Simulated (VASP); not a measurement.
# BiBrO (P4/nmm) in VASP: single point with PBEsol

Aim: the single point of BiBrO with PBEsol.

All numbers are computed with VASP 6.6.1; they aren't measurements. Logs are shortened: lines on timing, memory, paths and dates and some standing lists are left out, and cuts for length are marked.

## Step 1: The cell of the first run

It takes space group P4/nmm (No. 129, tetragonal). The conventional cell has a = 3.905 Å, b = 3.905 Å, c = 8.298 Å, α = 90.00°, β = 90.00°, γ = 90.00°. Bi (site symmetry 4mm) has 4 O at 2.32 Å and 4 Br at 3.16 Å within 3.2 Å. Br (site symmetry 4mm) has 6 Bi at 3.16 to 4.24 Å and 4 O at 3.41 Å and 8 Br at 3.86 to 3.91 Å within 4.3 Å. O (site symmetry -4m2) has 4 Bi at 2.32 Å and 4 O at 2.76 Å within 3.1 Å.

## Step 2: Single point, PBEsol

The input, INCAR:

```
SYSTEM = BiBrO
ALGO     = Normal         ! electronic algorithm
EDIFF    = 1E-6           ! SCF threshold, eV
ENCUT    = 520            ! plane-wave cutoff, eV
GGA      = PS             ! functional
ISIF     = 2              ! what is computed and relaxed
ISMEAR   = 0              ! smearing method
LASPH    = .TRUE.         ! aspherical terms in the spheres
LCHARG   = .FALSE.        ! write CHGCAR
LREAL    = .FALSE.        ! projectors in reciprocal space
LWAVE    = .FALSE.        ! write WAVECAR
NBANDS   = 37             ! bands
NELM     = 80             ! most SCF steps
PREC     = Accurate       ! precision mode
SIGMA    = 0.05           ! smearing width, eV
```

The input, KPOINTS:

```
k-points
0
G
  8 8 4
  0 0 0
```

The input, POSCAR:

```
BiBrO
1.0
    3.9052847039      0.0000000000      0.0000000000
    0.0000000000      3.9052847039      0.0000000000
    0.0000000000      0.0000000000      8.2976606542
Bi Br O
2 2 2
Direct
    0.0000000000      0.5000000000      0.1511111843
    0.5000000000      0.0000000000      0.8488888157
    0.0000000000      0.5000000000      0.6626818267
    0.5000000000      0.0000000000      0.3373181733
    0.0000000000      0.0000000000      0.0000000000
    0.5000000000      0.5000000000      0.0000000000
```

Potentials or basis: VASP PAW PBE potentials, release 64 (Bi_d, Br, O).

On the command line:

```
$ cat potpaw_PBE.64/Bi_d/POTCAR potpaw_PBE.64/Br/POTCAR potpaw_PBE.64/O/POTCAR > POTCAR
$ mpirun -np 1 vasp_std > vasp.out
```

OUTCAR:

```text
SYSTEM = BiBrO
   EDIFF = 1E-6
   ENCUT = 520
   GGA = PS
   ISIF = 2
   ISMEAR = 0
   LASPH = .TRUE.
   LREAL = .FALSE.
   NELM = 80
   PREC = Accurate

 ion  position               nearest neighbor table
   1  0.000  0.500  0.151-   5 2.32   6 2.32   5 2.32   6 2.32   4 3.16   4 3.16   4 3.16   4 3.16
                             2 3.73   2 3.73   2 3.73   2 3.73
   2  0.500  0.000  0.849-   5 2.32   6 2.32   6 2.32   5 2.32   3 3.16   3 3.16   3 3.16   3 3.16
                             1 3.73   1 3.73   1 3.73   1 3.73
   3  0.000  0.500  0.663-   2 3.16   2 3.16   2 3.16   2 3.16
   4  0.500  0.000  0.337-   1 3.16   1 3.16   1 3.16   1 3.16
   5  0.000  0.000  0.000-   1 2.32   2 2.32   1 2.32   2 2.32
   6  0.500  0.500  0.000-   1 2.32   2 2.32   2 2.32   1 2.32

  LATTYP: Found a simple tetragonal cell.
 ALAT       =     3.9052847039
 C/A-ratio  =     2.1247261809

  Lattice vectors:

 A1 = (   3.9052847039,   0.0000000000,   0.0000000000)
 A2 = (   0.0000000000,   3.9052847039,   0.0000000000)
 A3 = (   0.0000000000,   0.0000000000,   8.2976606542)

Analysis of symmetry for initial positions (statically):
=====================================================================
 Subroutine PRICEL returns:
 Original cell was already a primitive cell.

 Routine SETGRP: Setting up the symmetry group for a
 simple tetragonal supercell.

 Subroutine GETGRP returns: Found 16 space group operations
 (whereof  8 operations were pure point group operations)
 out of a pool of 16 trial point group operations.

The static configuration has the point symmetry D_2d.
 The point group associated with its full space group is D_4h.

Analysis of symmetry for dynamics (positions and initial velocities):
=====================================================================
 Subroutine PRICEL returns:
 Original cell was already a primitive cell.

 Routine SETGRP: Setting up the symmetry group for a
 simple tetragonal supercell.

 Subroutine GETGRP returns: Found 16 space group operations
 (whereof  8 operations were pure point group operations)
 out of a pool of 16 trial point group operations.

The dynamic configuration has the point symmetry D_2d.
 The point group associated with its full space group is D_4h.

 Subroutine INISYM returns: Found 16 space group operations
 (whereof  8 operations are pure point group operations),
 and found     1 'primitive' translations

----------------------------------------------------------------------------------------

                                     Primitive cell

  volume of cell :     126.5497

  direct lattice vectors                    reciprocal lattice vectors
     3.905284704  0.000000000  0.000000000     0.256063277  0.000000000  0.000000000
     0.000000000  3.905284704  0.000000000     0.000000000  0.256063277  0.000000000
     0.000000000  0.000000000  8.297660654     0.000000000  0.000000000  0.120515895

  length of vectors
     3.905284704  3.905284704  8.297660654     0.256063277  0.256063277  0.120515895

  position of ions in fractional coordinates (direct lattice)
     0.000000000  0.500000000  0.151111184
     0.500000000  0.000000000  0.848888816
     0.000000000  0.500000000  0.662681827
     0.500000000  0.000000000  0.337318173
     0.000000000  0.000000000  0.000000000
     0.500000000  0.500000000  0.000000000

  ion indices of the primitive-cell ions
   primitive index   ion index
                 1           1
                 2           2
                 3           3
                 4           4
                 5           5
                 6           6

----------------------------------------------------------------------------------------

 KPOINTS: k-points

Automatic generation of k-mesh.
 Grid dimensions read from file:
 generate k-points for:    8    8    4

 Generating k-lattice:

  Cartesian coordinates                     Fractional coordinates (reciprocal lattice)
     0.032007910  0.000000000  0.000000000     0.125000000  0.000000000  0.000000000
     0.000000000  0.032007910  0.000000000     0.000000000  0.125000000  0.000000000
     0.000000000  0.000000000  0.030128974     0.000000000  0.000000000  0.250000000

  Length of vectors
     0.032007910  0.032007910  0.030128974

  Shift w.r.t. Gamma in fractional coordinates (k-lattice)
     0.000000000  0.000000000  0.000000000

 Subroutine IBZKPT returns following result:
 ===========================================

 Found     45 irreducible k-points:

 Following reciprocal coordinates:
            Coordinates               Weight
  0.000000  0.000000  0.000000      1.000000
  0.125000  0.000000  0.000000      4.000000
  0.250000  0.000000  0.000000      4.000000
  0.375000  0.000000  0.000000      4.000000
  0.500000  0.000000  0.000000      2.000000
  0.125000  0.125000  0.000000      4.000000
[... 16 lines left out ...]
  0.375000  0.125000  0.250000     16.000000
  0.500000  0.125000  0.250000      8.000000
 [... further k-points ...]
   k-points           NKPTS =     45   k-points in BZ     NKDIM =     45   number of bands    NBANDS=     37
   number of dos      NEDOS =    301   number of ions     NIONS =      6
   total plane-waves  NPLWV =  57600
   dimension x,y,z NGX =    30 NGY =   30 NGZ =   64
   dimension x,y,z NGXF=    60 NGYF=   60 NGZF=  128
   ions per type =               2   2   2
   NGX,Y,Z   is equivalent  to a cutoff of  12.77, 12.77, 12.82 a.u.
   NGXF,Y,Z  is equivalent  to a cutoff of  25.54, 25.54, 25.65 a.u.
 SYSTEM =  BiBrO
   PREC   = accura    normal or accurate (medium, high low for compatibility)
   ISTART =      0    job   : 0-new  1-cont  2-samecut
   ICHARG =      2    charge: 1-file 2-atom 10-const
   ISPIN  =      1    spin polarized calculation?
   LNONCOLLINEAR =      F non collinear calculations
   LSORBIT =      F    spin-orbit coupling
   LASPH  =      T    aspherical Exc in radial PAW
   ENCUT  =  520.0 eV  38.22 Ry    6.18 a.u.   7.26  7.26 15.43*2*pi/ulx,y,z
   NELM   =     80;   NELMIN=  2; NELMDL= -5     # of ELM steps
   EDIFF  = 0.1E-05   stopping-criterion for ELM
   LREAL  =      F    real-space projection
   EDIFFG = 0.1E-04   stopping-criterion for IOM
   NSW    =      0    number of steps for IOM
   IBRION =     -1    ionic relax: 0-MD 1-quasi-New 2-CG
   NFREE  =      0    steps in history (QN), initial steepest desc. (CG)
   ISIF   =      2    stress and relaxation
   ISYM   =      2    0-nonsym 1-usesym 2-fastsym
   POTIM  = 0.5000    time-step for ionic-motion
   TEBEG  =    0.0;   TEEND  =   0.0 temperature during run
   PSTRESS=    0.0 pullay stress
   NELECT =      56.0000    total number of electrons
   NUPDOWN=      -1.0000    fix difference up-down
   EMIN   =  10.00;   EMAX   =-10.00  energy-range for DOS
   EFERMI =   0.00;   METHOD = LEGACY
   ISMEAR =     0;   SIGMA  =   0.05  broadening in eV -4-tet -1-fermi 0-gaus
   EFERMI_NEDOS =   21; number of points for ismear=-14 and -15
   IALGO  =     38    algorithm
   IMIX   =      4    mixing-type and parameters
     AMIX     =   0.40;   BMIX     =  1.00
     AMIX_MAG =   1.60;   BMIX_MAG =  1.00
  volume/ion in A,a.u.               =      21.09       142.33
  Fermi-wavevector in a.u.,A,eV,Ry     =   1.247529  2.357487 21.175120  1.556327
  Thomas-Fermi vector in A             =   2.381657
   LORBIT       =      0    0 simple, 1 ext, 2 COOP (PROOUT), +10 PAW based schemes
   GGA     = PS    functional components
   LHFCALC =     F    Hartree Fock is set to
   AEXX    =    0.0000 exact exchange contribution
   IVDW    =     0    specifies the selected vdW correction
   LEPSILON=     F    determine dielectric tensor
   LRPA    =     F    only Hartree local field effects (RPA)
 non-spin polarized calculation
 Gauss-broadening in eV      SIGMA  =   0.05
  energy-cutoff  :      520.00
  volume of cell :      126.55
 maximum number of plane-waves:      3444
 NGX is ok and might be reduce to    30
   NGX = 15   NGY = 15   NGZ = 31

 number of electron      56.0000002 magnetization

 Free energy of the ion-electron system (eV)
  ---------------------------------------------------
  ext. energy  EPLUGINS =         0.00000000
  ---------------------------------------------------
  free energy    TOTEN  =       -29.79715755 eV

  energy without entropy =      -29.79715755  energy(sigma->0) =      -29.79715755

 E-fermi :   4.1700     XC(G=0): -10.1058

 val. band max:        3.8828669813   @ k =   0.3750   0.0000   0.5000
 cond. band min:       6.0083363202   @ k =   0.0000   0.0000   0.5000
 fundamental gap:      2.1254693389
 Fermi energy:         4.1699790748

 k-point     1 :       0.0000    0.0000    0.0000
  band No.  band energies     occupation
      1     -18.2296      2.00000
      2     -18.0348      2.00000
      3     -18.0348      2.00000
      4     -18.0271      2.00000
      5     -18.0213      2.00000
      6     -17.9935      2.00000
[... 29 lines left out ...]
     36      11.9367      0.00000
     37      12.0055      0.00000

 k-point     2 :       0.1250    0.0000    0.0000
  band No.  band energies     occupation
      1     -18.2247      2.00000
      2     -18.0348      2.00000
      3     -18.0334      2.00000
      4     -18.0199      2.00000
      5     -18.0184      2.00000
      6     -17.9926      2.00000
[... 29 lines left out ...]
     36      12.1350      0.00000
     37      12.2846      0.00000

 k-point     3 :       0.2500    0.0000    0.0000
  band No.  band energies     occupation
      1     -18.2126      2.00000
      2     -18.0505      2.00000
      3     -18.0317      2.00000
      4     -18.0295      2.00000
      5     -18.0025      2.00000
      6     -18.0014      2.00000
[... 29 lines left out ...]
     36      12.5637      0.00000
     37      13.0156      0.00000

 k-point     4 :       0.3750    0.0000    0.0000
  band No.  band energies     occupation
      1     -18.1941      2.00000
      2     -18.1116      2.00000
      3     -18.0250      2.00000
      4     -18.0241      2.00000
      5     -18.0089      2.00000
      6     -18.0067      2.00000
[... 29 lines left out ...]
     36      12.7929      0.00000
     37      12.9031      0.00000
[... 683 lines left out ...]
      1     -18.2121      2.00000
      2     -18.0678      2.00000
      3     -18.0278      2.00000
      4     -18.0248      2.00000
      5     -18.0022      2.00000
      6     -17.9992      2.00000
[... 29 lines left out ...]
     36      12.6937      0.00000
     37      13.1841      0.00000

 k-point    23 :       0.3750    0.1250    0.2500
  band No.  band energies     occupation
      1     -18.1980      2.00000
      2     -18.1253      2.00000
      3     -18.0205      2.00000
      4     -18.0177      2.00000
      5     -18.0049      2.00000
      6     -17.9994      2.00000
[... 29 lines left out ...]
     36      12.8828      0.00000
     37      13.1476      0.00000

 k-point    24 :       0.5000    0.1250    0.2500
  band No.  band energies     occupation
      1     -18.1709      2.00000
      2     -18.1709      2.00000
      3     -18.0115      2.00000
      4     -18.0115      2.00000
      5     -18.0106      2.00000
      6     -18.0106      2.00000
[... 29 lines left out ...]
     36      12.6375      0.00000
     37      13.1586      0.00000

 [... further k-points ...]

------------------------ aborting loop because EDIFF is reached ----------------------------------------

  FORCE on cell =-STRESS in cart. coord.  units (eV):
  Direction    XX          YY          ZZ          XY          YZ          ZX
  --------------------------------------------------------------------------------------
  -------------------------------------------------------------------------------------
  Total        0.0842633      0.0842633      0.0818687      0.0000000     -0.0000000      0.0000000
  in kB        1.0668118      1.0668118      1.0364957      0.0000000     -0.0000000      0.0000000
  external PRESSURE =       1.0567064 kB  Pullay stress =       0.0000000 kB

 VOLUME and BASIS-vectors are now :
 -----------------------------------------------------------------------------
  energy-cutoff  :      520.00
  volume of cell :      126.55
      direct lattice vectors                 reciprocal lattice vectors
     3.905284704  0.000000000  0.000000000     0.256063277  0.000000000  0.000000000
     0.000000000  3.905284704  0.000000000     0.000000000  0.256063277  0.000000000
     0.000000000  0.000000000  8.297660654     0.000000000  0.000000000  0.120515895

 POSITION                                       TOTAL-FORCE (eV/Angst)
 -----------------------------------------------------------------------------------
      0.00000      1.95264      1.25387         0.000000      0.000000      0.049921
      1.95264      0.00000      7.04379         0.000000      0.000000     -0.049921
      0.00000      1.95264      5.49871         0.000000      0.000000     -0.004649
      1.95264      0.00000      2.79895         0.000000     -0.000000      0.004649
      0.00000      0.00000      0.00000         0.000000     -0.000000      0.000000
      1.95264      1.95264      0.00000         0.000000      0.000000      0.000000
 -----------------------------------------------------------------------------------
    total drift:                                0.000000      0.000000      0.000000

  FREE ENERGIE OF THE ION-ELECTRON SYSTEM (eV)
  ---------------------------------------------------
  free  energy   TOTEN  =       -29.7971575525 eV

  energy  without entropy=      -29.7971575525  energy(sigma->0) =      -29.79715755
```

It took 2.8 min on 1 thread of Intel Xeon Platinum 8259CL at 2.50GHz (Skylake/Cascade Lake), shared host; peak memory 0.33 GiB.

What came out:

```yaml
Free_energy: -29.7972 eV
Pressure: 0.1 GPa
Largest_force: 0.050 eV/Å
Band_gap_on_the_k_mesh: 2.13 eV (least direct gap 2.35 eV)
```

Forces in eV/Å, atoms in the order of the input:
```
Bi   0.000  0.000  0.050
Bi   0.000  0.000 -0.050
Br   0.000  0.000 -0.005
Br   0.000  0.000  0.005
O    0.000  0.000  0.000
O    0.000  0.000  0.000
```

Caveat: the PAW data sets were made with another functional, which shifts forces and pressure a little; spin-orbit coupling is left out, which moves the levels of the heavy elements.
